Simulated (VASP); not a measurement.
# K2LiAlH6 (Fm-3m) in VASP: further runs

The runs below take K2LiAlH6 through single point, relaxation of cell and atoms, with r2SCAN.

Program: VASP 6.6.1. These are calculated values, not measurements. Logs are shortened: lines on timing, memory, paths and dates and some standing lists are left out, and cuts for length are marked.

### 1 The cell of the first run

Symmetry: Fm-3m, No. 225, cubic system. The conventional cell has a = 7.761 Å, b = 7.761 Å, c = 7.761 Å, α = 90.00°, β = 90.00°, γ = 90.00°. K (site symmetry -43m) has 12 H at 2.75 Å and 4 Li at 3.36 Å and 4 Al at 3.36 Å within 3.6 Å. Within 2.8 Å of Li (site symmetry m-3m) lie 6 H at 2.11 Å. Within 2.3 Å of Al (site symmetry m-3m) lie 6 H at 1.77 Å. Within 2.3 Å of H (site symmetry 4mm) lie 1 Al at 1.77 Å and 1 Li at 2.11 Å.

### 2 Single point, r2SCAN

The input, POSCAR:

```
K2LiAlH6
1.0
    0.0000000000      3.8803495304      3.8803495304
    3.8803495304      0.0000000000      3.8803495304
    3.8803495304      3.8803495304      0.0000000000
K Li Al H
2 1 1 6
Direct
    0.7500000000      0.7500000000      0.7500000000
    0.2500000000      0.2500000000      0.2500000000
    0.5000000000      0.5000000000      0.5000000000
    0.0000000000      0.0000000000      0.0000000000
    0.7721073600      0.2278926400      0.2278926400
    0.7721073600      0.2278926400      0.7721073600
    0.2278926400      0.7721073600      0.7721073600
    0.2278926400      0.7721073600      0.2278926400
    0.2278926400      0.2278926400      0.7721073600
    0.7721073600      0.7721073600      0.2278926400
```

The input, INCAR.step1:

```
SYSTEM = K2LiAlH6
PREC = Accurate
ENCUT = 520
ISMEAR = 0
SIGMA = 0.1
LREAL = .FALSE.
LASPH = .TRUE.
NELM = 100
NBANDS = 26
GGA = PE
ALGO = Normal
EDIFF = 1E-4
LWAVE = .TRUE.
LCHARG = .FALSE.
```

The input, INCAR.step2:

```
SYSTEM = K2LiAlH6
PREC = Accurate
ENCUT = 520
EDIFF = 1E-6
ISMEAR = 0
SIGMA = 0.1
LREAL = .FALSE.
LASPH = .TRUE.
NELM = 100
ALGO = Normal
ISIF = 2
LWAVE = .FALSE.
LCHARG = .FALSE.
METAGGA = R2SCAN
LMIXTAU = .TRUE.
NBANDS = 26
ISTART = 1
```

The input, KPOINTS:

```
Automatic mesh
0
G
  4 4 4
  0 0 0
```

Potentials or basis: VASP PAW PBE potentials, release 64 (K_sv, Li_sv, Al, H).

Run with:

```
$ cat potpaw_PBE.64/K_sv/POTCAR potpaw_PBE.64/Li_sv/POTCAR potpaw_PBE.64/Al/POTCAR potpaw_PBE.64/H/POTCAR > POTCAR
$ cp INCAR.step1 INCAR
$ mpirun -np 1 vasp_std > vasp.out
$ cp INCAR.step2 INCAR
$ mpirun -np 1 vasp_std > vasp.out
```

OUTCAR:

```text
SYSTEM = K2LiAlH6
   PREC = Accurate
   ENCUT = 520
   EDIFF = 1E-6
   ISMEAR = 0
   LREAL = .FALSE.
   LASPH = .TRUE.
   NELM = 100
   ISIF = 2
   METAGGA = R2SCAN
   ISTART = 1

 ion  position               nearest neighbor table
   1  0.750  0.750  0.750-   4 3.36   4 3.36   4 3.36   4 3.36
   2  0.250  0.250  0.250-   4 3.36   4 3.36   4 3.36   4 3.36
   3  0.500  0.500  0.500-
   4  0.000  0.000  0.000-   5 1.77   6 1.77   7 1.77   8 1.77   9 1.77  10 1.77   1 3.36   1 3.36
                             1 3.36   2 3.36   1 3.36   2 3.36   2 3.36   2 3.36
   5  0.772  0.228  0.228-   4 1.77
   6  0.772  0.228  0.772-   4 1.77
   7  0.228  0.772  0.772-   4 1.77
   8  0.228  0.772  0.228-   4 1.77
   9  0.228  0.228  0.772-   4 1.77
  10  0.772  0.772  0.228-   4 1.77

  LATTYP: Found a face centered cubic cell.
 ALAT       =     7.7606990608

  Lattice vectors:

 A1 = (   0.0000000000,   3.8803495304,   3.8803495304)
 A2 = (   3.8803495304,   0.0000000000,   3.8803495304)
 A3 = (   3.8803495304,   3.8803495304,   0.0000000000)

Analysis of symmetry for initial positions (statically):
=====================================================================
 Subroutine PRICEL returns:
 Original cell was already a primitive cell.

 Routine SETGRP: Setting up the symmetry group for a
 face centered cubic supercell.

 Subroutine GETGRP returns: Found 48 space group operations
 (whereof 48 operations were pure point group operations)
 out of a pool of 48 trial point group operations.

The static configuration has the point symmetry O_h .

Analysis of symmetry for dynamics (positions and initial velocities):
=====================================================================
 Subroutine PRICEL returns:
 Original cell was already a primitive cell.

 Routine SETGRP: Setting up the symmetry group for a
 face centered cubic supercell.

 Subroutine GETGRP returns: Found 48 space group operations
 (whereof 48 operations were pure point group operations)
 out of a pool of 48 trial point group operations.

The dynamic configuration has the point symmetry O_h .

 Subroutine INISYM returns: Found 48 space group operations
 (whereof 48 operations are pure point group operations),
 and found     1 'primitive' translations

----------------------------------------------------------------------------------------

                                     Primitive cell

  volume of cell :     116.8537

  direct lattice vectors                    reciprocal lattice vectors
     0.000000000  3.880349530  3.880349530    -0.128854372  0.128854372  0.128854372
     3.880349530  0.000000000  3.880349530     0.128854372 -0.128854372  0.128854372
     3.880349530  3.880349530  0.000000000     0.128854372  0.128854372 -0.128854372

  length of vectors
     5.487642933  5.487642933  5.487642933     0.223182318  0.223182318  0.223182318

  position of ions in fractional coordinates (direct lattice)
     0.750000000  0.750000000  0.750000000
     0.250000000  0.250000000  0.250000000
     0.500000000  0.500000000  0.500000000
     0.000000000  0.000000000  0.000000000
     0.772107360  0.227892640  0.227892640
     0.772107360  0.227892640  0.772107360
     0.227892640  0.772107360  0.772107360
     0.227892640  0.772107360  0.227892640
     0.227892640  0.227892640  0.772107360
     0.772107360  0.772107360  0.227892640

  ion indices of the primitive-cell ions
   primitive index   ion index
                 1           1
                 2           2
                 3           3
                 4           4
                 5           5
                 6           6
                 7           7
                 8           8
                 9           9
                10          10

----------------------------------------------------------------------------------------

 KPOINTS: Automatic mesh

Automatic generation of k-mesh.
 Grid dimensions read from file:
 generate k-points for:    4    4    4

 Generating k-lattice:

  Cartesian coordinates                     Fractional coordinates (reciprocal lattice)
    -0.032213593  0.032213593  0.032213593     0.250000000  0.000000000  0.000000000
     0.032213593 -0.032213593  0.032213593     0.000000000  0.250000000  0.000000000
     0.032213593  0.032213593 -0.032213593     0.000000000  0.000000000  0.250000000

  Length of vectors
     0.055795580  0.055795580  0.055795580

  Shift w.r.t. Gamma in fractional coordinates (k-lattice)
     0.000000000  0.000000000  0.000000000

 Subroutine IBZKPT returns following result:
 ===========================================

 Found      8 irreducible k-points:

 Following reciprocal coordinates:
            Coordinates               Weight
  0.000000  0.000000  0.000000      1.000000
  0.250000  0.000000  0.000000      8.000000
  0.500000  0.000000  0.000000      4.000000
  0.250000  0.250000  0.000000      6.000000
  0.500000  0.250000  0.000000     24.000000
[... 28 lines left out ...]
   ISYM   =      2    0-nonsym 1-usesym 2-fastsym
   POTIM  = 0.5000    time-step for ionic-motion
   TEBEG  =    0.0;   TEEND  =   0.0 temperature during run
   PSTRESS=    0.0 pullay stress
   NELECT =      30.0000    total number of electrons
   NUPDOWN=      -1.0000    fix difference up-down
   EMIN   =  10.00;   EMAX   =-10.00  energy-range for DOS
   EFERMI =   0.00;   METHOD = LEGACY
   ISMEAR =     0;   SIGMA  =   0.10  broadening in eV -4-tet -1-fermi 0-gaus
   EFERMI_NEDOS =   21; number of points for ismear=-14 and -15
   IALGO  =     38    algorithm
   IMIX   =      4    mixing-type and parameters
     AMIX     =   0.40;   BMIX     =  1.00
     AMIX_MAG =   1.60;   BMIX_MAG =  1.00
  volume/ion in A,a.u.               =      11.69        78.86
  Fermi-wavevector in a.u.,A,eV,Ry     =   1.040482  1.966225 14.729694  1.082602
  Thomas-Fermi vector in A             =   2.175059
   LORBIT       =      0    0 simple, 1 ext, 2 COOP (PROOUT), +10 PAW based schemes
   METAGGA = R2SCAN    functional components
   LHFCALC =     F    Hartree Fock is set to
   AEXX    =    0.0000 exact exchange contribution
   IVDW    =     0    specifies the selected vdW correction
   LEPSILON=     F    determine dielectric tensor
   LRPA    =     F    only Hartree local field effects (RPA)
 non-spin polarized calculation
 Gauss-broadening in eV      SIGMA  =   0.10
  energy-cutoff  :      520.00
  volume of cell :      116.85
 maximum number of plane-waves:      3156
 NGX is ok and might be reduce to    42
   NGX = 21   NGY = 21   NGZ = 21

 number of electron      30.0000005 magnetization

 Free energy of the ion-electron system (eV)
  ---------------------------------------------------
  ext. energy  EPLUGINS =         0.00000000
  ---------------------------------------------------
  free energy    TOTEN  =       -45.52800450 eV

  energy without entropy =      -45.52800450  energy(sigma->0) =      -45.52800450

 E-fermi :   0.6852     XC(G=0):  -8.8873

 val. band max:        0.1169662785   @ k =   0.5000   0.5000   0.0000
 cond. band min:       3.2849518771   @ k =   0.0000   0.0000   0.0000
 fundamental gap:      3.1679855986
 Fermi energy:         0.6851936013

 k-point     1 :       0.0000    0.0000    0.0000
  band No.  band energies     occupation
      1     -46.6113      2.00000
      2     -30.0593      2.00000
      3     -30.0079      2.00000
      4     -12.9056      2.00000
      5     -12.9056      2.00000
      6     -12.9056      2.00000
[... 18 lines left out ...]
     25      10.3127      0.00000
     26      10.3127      0.00000

 k-point     2 :       0.2500    0.0000    0.0000
  band No.  band energies     occupation
      1     -46.6113      2.00000
      2     -30.0514      2.00000
      3     -30.0150      2.00000
      4     -12.9080      2.00000
      5     -12.8861      2.00000
      6     -12.8861      2.00000
[... 18 lines left out ...]
     25      10.1962      0.00000
[... 144 lines left out ...]
     25       9.7916      0.00000
     26      10.8644      0.00000

 k-point     8 :      -0.2500    0.5000    0.2500
  band No.  band energies     occupation
      1     -46.6113      2.00000
      2     -30.0324      2.00000
      3     -30.0324      2.00000
      4     -13.0440      2.00000
      5     -13.0114      2.00000
      6     -12.8434      2.00000
[... 18 lines left out ...]
     25       9.1989      0.00000
     26       9.6882      0.00000

------------------------ aborting loop because EDIFF is reached ----------------------------------------

  FORCE on cell =-STRESS in cart. coord.  units (eV):
  Direction    XX          YY          ZZ          XY          YZ          ZX
  --------------------------------------------------------------------------------------
  -------------------------------------------------------------------------------------
  Total        0.0712183      0.0712183      0.0712183     -0.0000000      0.0000000     -0.0000000
  in kB        0.9764717      0.9764717      0.9764717     -0.0000000      0.0000000     -0.0000000
  external PRESSURE =       0.9764717 kB  Pullay stress =       0.0000000 kB

 VOLUME and BASIS-vectors are now :
 -----------------------------------------------------------------------------
  energy-cutoff  :      520.00
  volume of cell :      116.85
      direct lattice vectors                 reciprocal lattice vectors
     0.000000000  3.880349530  3.880349530    -0.128854372  0.128854372  0.128854372
     3.880349530  0.000000000  3.880349530     0.128854372 -0.128854372  0.128854372
     3.880349530  3.880349530  0.000000000     0.128854372  0.128854372 -0.128854372

 POSITION                                       TOTAL-FORCE (eV/Angst)
 -----------------------------------------------------------------------------------
      5.82052      5.82052      5.82052         0.000000      0.000000      0.000000
      1.94017      1.94017      1.94017         0.000000     -0.000000     -0.000000
      3.88035      3.88035      3.88035        -0.000000     -0.000000      0.000000
      0.00000      0.00000      0.00000        -0.000000     -0.000000     -0.000000
      1.76861      3.88035      3.88035         0.031752     -0.000000      0.000000
      3.88035      5.99209      3.88035        -0.000000     -0.031752      0.000000
      5.99209      3.88035      3.88035        -0.031752     -0.000000      0.000000
      3.88035      1.76861      3.88035        -0.000000      0.031752      0.000000
      3.88035      3.88035      1.76861        -0.000000     -0.000000      0.031752
      3.88035      3.88035      5.99209        -0.000000     -0.000000     -0.031752
 -----------------------------------------------------------------------------------
    total drift:                               -0.000000     -0.000000      0.000000

  FREE ENERGIE OF THE ION-ELECTRON SYSTEM (eV)
  ---------------------------------------------------
  free  energy   TOTEN  =       -45.5280044961 eV

  energy  without entropy=      -45.5280044961  energy(sigma->0) =      -45.52800450
```

Wall time 2.7 min (1 thread of Intel Xeon Platinum 8488C (Sapphire Rapids), shared host); peak memory 0.3 GiB.

What came out:

```
Free energy            : -45.5280 eV
Largest force          : 0.032 eV/Å
Band gap on the k mesh : 3.17 eV (least direct gap 3.66 eV)
```

Forces on the atoms (eV/Å):
```
K    0.000  0.000  0.000
K    0.000  0.000  0.000
Li   0.000  0.000  0.000
Al   0.000  0.000  0.000
H    0.032  0.000  0.000
H    0.000 -0.032  0.000
H   -0.032  0.000  0.000
H    0.000  0.032  0.000
H    0.000  0.000  0.032
H    0.000  0.000 -0.032
```

Caveat: the cutoff is under 1.25 times the usual one of these potentials, so pressure, stress and relaxed cells hold a basis-set (Pulay) error; the PAW data sets were made with another functional, which shifts forces and pressure a little. A k mesh can miss the band edges.

### 3 Single point, r2SCAN

This run uses another cell than the first one, of 11.75 Å³/atom.

The input, POSCAR:

```
K2LiAlH6
1.0
    0.0000000000      3.8876900034      3.8876900034
    3.8876900034      0.0000000000      3.8876900034
    3.8876900034      3.8876900034      0.0000000000
K Li Al H
2 1 1 6
Direct
    0.7500000000      0.7500000000      0.7500000000
    0.2500000000      0.2500000000      0.2500000000
    0.5000000000      0.5000000000      0.5000000000
    0.0000000000      0.0000000000      0.0000000000
    0.7718052971      0.2281947029      0.2281947029
    0.7718052971      0.2281947029      0.7718052971
    0.2281947029      0.7718052971      0.7718052971
    0.2281947029      0.7718052971      0.2281947029
    0.2281947029      0.2281947029      0.7718052971
    0.7718052971      0.7718052971      0.2281947029
```

The input, INCAR.step1:

```
PREC = Accurate
ENCUT = 520
ISMEAR = 0
SIGMA = 0.02
LREAL = False
LASPH = True
NELM = 60
NBANDS = 26
GGA = PE
ALGO = Normal
EDIFF = 1E-4
LWAVE = True
LCHARG = False
```

The input, INCAR.step2:

```
PREC = Accurate
ENCUT = 520
EDIFF = 1E-6
ISMEAR = 0
SIGMA = 0.02
LREAL = False
LASPH = True
NELM = 60
ALGO = Normal
ISIF = 2
LWAVE = False
LCHARG = False
METAGGA = R2SCAN
LMIXTAU = True
NBANDS = 26
ISTART = 1
```

The input, KPOINTS:

```
regular mesh
0
Gamma
  6 6 6
```

Potentials or basis: VASP PAW PBE potentials, release 64 (K_sv, Li_sv, Al, H).

Run with:

```
$ cat potpaw_PBE.64/K_sv/POTCAR potpaw_PBE.64/Li_sv/POTCAR potpaw_PBE.64/Al/POTCAR potpaw_PBE.64/H/POTCAR > POTCAR
$ cp INCAR.step1 INCAR
$ mpirun -np 1 vasp_std > vasp.out
$ cp INCAR.step2 INCAR
$ mpirun -np 1 vasp_std > vasp.out
```

It took 4.2 min on 1 thread of Intel Xeon Platinum 8488C (Sapphire Rapids), shared host; peak memory 0.31 GiB.

The run converged. Its results:

```
Free energy            : -45.5292 eV
Largest force          : 0.005 eV/Å
Band gap on the k mesh : 3.14 eV (least direct gap 3.63 eV)
```

Forces on the atoms (eV/Å):
```
K    0.000  0.000  0.000
K    0.000  0.000  0.000
Li   0.000  0.000  0.000
Al   0.000  0.000  0.000
H   -0.005  0.000  0.000
H    0.000  0.005  0.000
H    0.005  0.000  0.000
H    0.000 -0.005  0.000
H    0.000  0.000 -0.005
H    0.000  0.000  0.005
```

Levels at points of the mesh, in eV from the valence-band top:
| k point | band 12 | band 13 | band 14 | band 15 | band 16 | band 17 | band 18 | band 19 |
| --- | --- | --- | --- | --- | --- | --- | --- | --- |
| (0.00, 0.00, 0.00) | -2.82 | -2.82 | -0.49 | -0.49 | 3.14 | 6.13 | 6.13 | 6.13 |
| (0.50, 0.00, 0.00) | -2.31 | -2.31 | -1.09 | -1.09 | 3.96 | 4.95 | 6.85 | 6.85 |
| (0.50, 0.50, 0.00) | -2.59 | -2.59 | -2.07 | 0.00 | 4.41 | 5.74 | 5.74 | 6.55 |

Caveat: the cutoff is under 1.25 times the usual one of these potentials, so pressure, stress and relaxed cells hold a basis-set (Pulay) error; the PAW data sets were made with another functional, which shifts forces and pressure a little. A k mesh can miss the band edges.

### 4 Relaxation of cell and atoms, r2SCAN

The input, POSCAR:

```
K2LiAlH6
1.0
    0.0000000000      3.8803495304      3.8803495304
    3.8803495304      0.0000000000      3.8803495304
    3.8803495304      3.8803495304      0.0000000000
K Li Al H
2 1 1 6
Direct
    0.7500000000      0.7500000000      0.7500000000
    0.2500000000      0.2500000000      0.2500000000
    0.5000000000      0.5000000000      0.5000000000
    0.0000000000      0.0000000000      0.0000000000
    0.7721073600      0.2278926400      0.2278926400
    0.7721073600      0.2278926400      0.7721073600
    0.2278926400      0.7721073600      0.7721073600
    0.2278926400      0.7721073600      0.2278926400
    0.2278926400      0.2278926400      0.7721073600
    0.7721073600      0.7721073600      0.2278926400
```

The input, INCAR.step1:

```
SYSTEM = K2LiAlH6
PREC = Accurate ; ENCUT = 600
ISMEAR = 0 ; SIGMA = 0.02
LREAL = .FALSE. ; LASPH = .TRUE.
NELM = 100 ; GGA = PE
ALGO = Normal ; EDIFF = 1E-4
LWAVE = .TRUE. ; LCHARG = .FALSE.
```

The input, INCAR.step2:

```
SYSTEM = K2LiAlH6
PREC = Accurate ; ENCUT = 600
EDIFF = 1E-7 ; ISMEAR = 0
SIGMA = 0.02 ; LREAL = .FALSE.
LASPH = .TRUE. ; NELM = 100
ALGO = Normal ; ISIF = 3
LWAVE = .FALSE. ; LCHARG = .FALSE.
METAGGA = R2SCAN ; LMIXTAU = .TRUE.
IBRION = 2 ; NSW = 100
EDIFFG = -0.01 ; ISTART = 1
```

The input, KPOINTS:

```
regular mesh
0
G
  6 6 6
  0 0 0
```

Run with:

```
$ cat potpaw_PBE.64/K_sv/POTCAR potpaw_PBE.64/Li_sv/POTCAR potpaw_PBE.64/Al/POTCAR potpaw_PBE.64/H/POTCAR > POTCAR
$ cp INCAR.step1 INCAR
$ mpirun -np 1 vasp_std > vasp.out
$ cp INCAR.step2 INCAR
$ mpirun -np 1 vasp_std > vasp.out
```

Run time: 10 min. Hardware: 1 thread of Intel Xeon Platinum 8488C (Sapphire Rapids), shared host; peak memory 0.39 GiB.

Results (log left out):

* Free energy: -45.5348 eV
* Relaxed volume: 11.72 Å³/atom
* Relaxed cell: a = 5.493 Å, b = 5.493 Å, c = 5.493 Å, α = 60.00°, β = 60.00°, γ = 60.00°
* Space group after relaxing (to 0.1 Å): Fm-3m (No. 225)
* Energy gained by relaxing: 0.0 meV/atom
* Ionic steps: 3
* Pressure after relaxing: 0.0 GPa
* Band gap on the k mesh: 3.15 eV (least direct gap 3.64 eV)

The path:
| step | energy change (eV) | largest force (eV/Å) | pressure (GPa) | volume (Å³) |
| --- | --- | --- | --- | --- |
| 1 | 0.0000 | 0.0313 | 0.17 | 116.85 |
| 2 | -0.0003 | 0.0128 | 0.06 | 117.07 |
| 3 | -0.0004 | 0.0013 | -0.01 | 117.20 |

Final structure:
```cif
data_structure
_symmetry_space_group_name_H-M 'P 1'
_symmetry_Int_Tables_number 1
_cell_length_a 5.4930
_cell_length_b 5.4930
_cell_length_c 5.4930
_cell_angle_alpha 60.000
_cell_angle_beta 60.000
_cell_angle_gamma 60.000
_cell_volume 117.20
loop_
_atom_site_label
_atom_site_type_symbol
_atom_site_fract_x
_atom_site_fract_y
_atom_site_fract_z
_atom_site_occupancy
K1 K 0.75000 0.75000 0.75000 1
K2 K 0.25000 0.25000 0.25000 1
Li1 Li 0.50000 0.50000 0.50000 1
Al1 Al 0.00000 0.00000 0.00000 1
H1 H 0.77179 0.22821 0.22821 1
H2 H 0.77179 0.22821 0.77179 1
H3 H 0.22821 0.77179 0.77179 1
H4 H 0.22821 0.77179 0.22821 1
H5 H 0.22821 0.22821 0.77179 1
H6 H 0.77179 0.77179 0.22821 1
```

Levels at points of the mesh, in eV from the valence-band top:
```tsv
k point	band 12	band 13	band 14	band 15	band 16	band 17	band 18	band 19
(0.00, 0.00, 0.00)	-2.83	-2.83	-0.49	-0.49	3.15	6.14	6.14	6.14
(0.50, 0.00, 0.00)	-2.31	-2.31	-1.09	-1.09	3.97	4.96	6.86	6.86
(0.50, 0.50, 0.00)	-2.59	-2.59	-2.07	0.00	4.41	5.74	5.74	6.55
```

Caveat: the cutoff is under 1.25 times the usual one of these potentials, so pressure, stress and relaxed cells hold a basis-set (Pulay) error; the PAW data sets were made with another functional, which shifts forces and pressure a little. A k mesh can miss the band edges.

### 5 Summary

```tsv
task	cell	k mesh	cutoff (eV)	smearing	gap on the mesh (eV)	largest force (eV/Å)
single point	a = 5.488 Å, angles 60.0°, 10 atoms, atomic positions A	4 × 4 × 4	520	gaussian 0.1 eV	3.17	0.03
single point	a = 5.498 Å, angles 60.0°, 10 atoms, atomic positions B	6 × 6 × 6	520	gaussian 0.02 eV	3.14	0.01
relaxation of cell and atoms	relaxed from a = 5.488 Å, angles 60.0°, 10 atoms, atomic positions A	6 × 6 × 6	600	gaussian 0.02 eV	3.15	-
```

Alike in all rows: level r2SCAN; potentials or basis VASP PAW PBE potentials, release 64 (K_sv, Li_sv, Al, H); no spin polarisation.

Caveats: the cutoff is under 1.25 times the usual one of these potentials, so pressure, stress and relaxed cells hold a basis-set (Pulay) error; the PAW data sets were made with another functional, which shifts forces and pressure a little.

Absolute energies hang on the potentials; compare differences alone.
